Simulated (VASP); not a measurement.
Here is a VASP 6.6.1 calculation.

INCAR

```
PREC = Accurate ; ENCUT = 520
EDIFF = 1E-7 ; ISMEAR = 0
SIGMA = 0.1 ; LREAL = False
LASPH = True ; NELM = 100
ALGO = Normal ; ISIF = 2
LWAVE = False ; LCHARG = False
GGA = PS ; NBANDS = 18
```

File KPOINTS:

```
regular mesh
0
Gamma
  12 12 12
```

POSCAR

```
ScHg
1.0
    3.3817412500      0.0000000000      0.0000000000
    0.0000000000      3.3817412500      0.0000000000
    0.0000000000      0.0000000000      3.3817412500
Sc Hg
1 1
Direct
    0.0000000000      0.0000000000      0.0000000000
    0.5000000000      0.5000000000      0.5000000000
```

Potentials or basis: VASP PAW PBE potentials, release 64 (Sc_sv, Hg).

Command:

```console
$ cat potpaw_PBE.64/Sc_sv/POTCAR potpaw_PBE.64/Hg/POTCAR > POTCAR
$ mpirun -np 1 vasp_std > vasp.out
```

Estimate the pressure.

8.1 GPa.

What does it give for the band gap on the k mesh?

None (metal or under the smearing width).

Caveat: the PAW data sets were made with another functional, which shifts forces and pressure a little. Spin-orbit coupling is left out, which matters for the levels of Hg.

The PBEsol single point behind this (2 atoms in its input) took 21 s on one MPI rank of Intel Xeon 6975P-C (Granite Rapids). The host was shared with other jobs, which can slow a run.
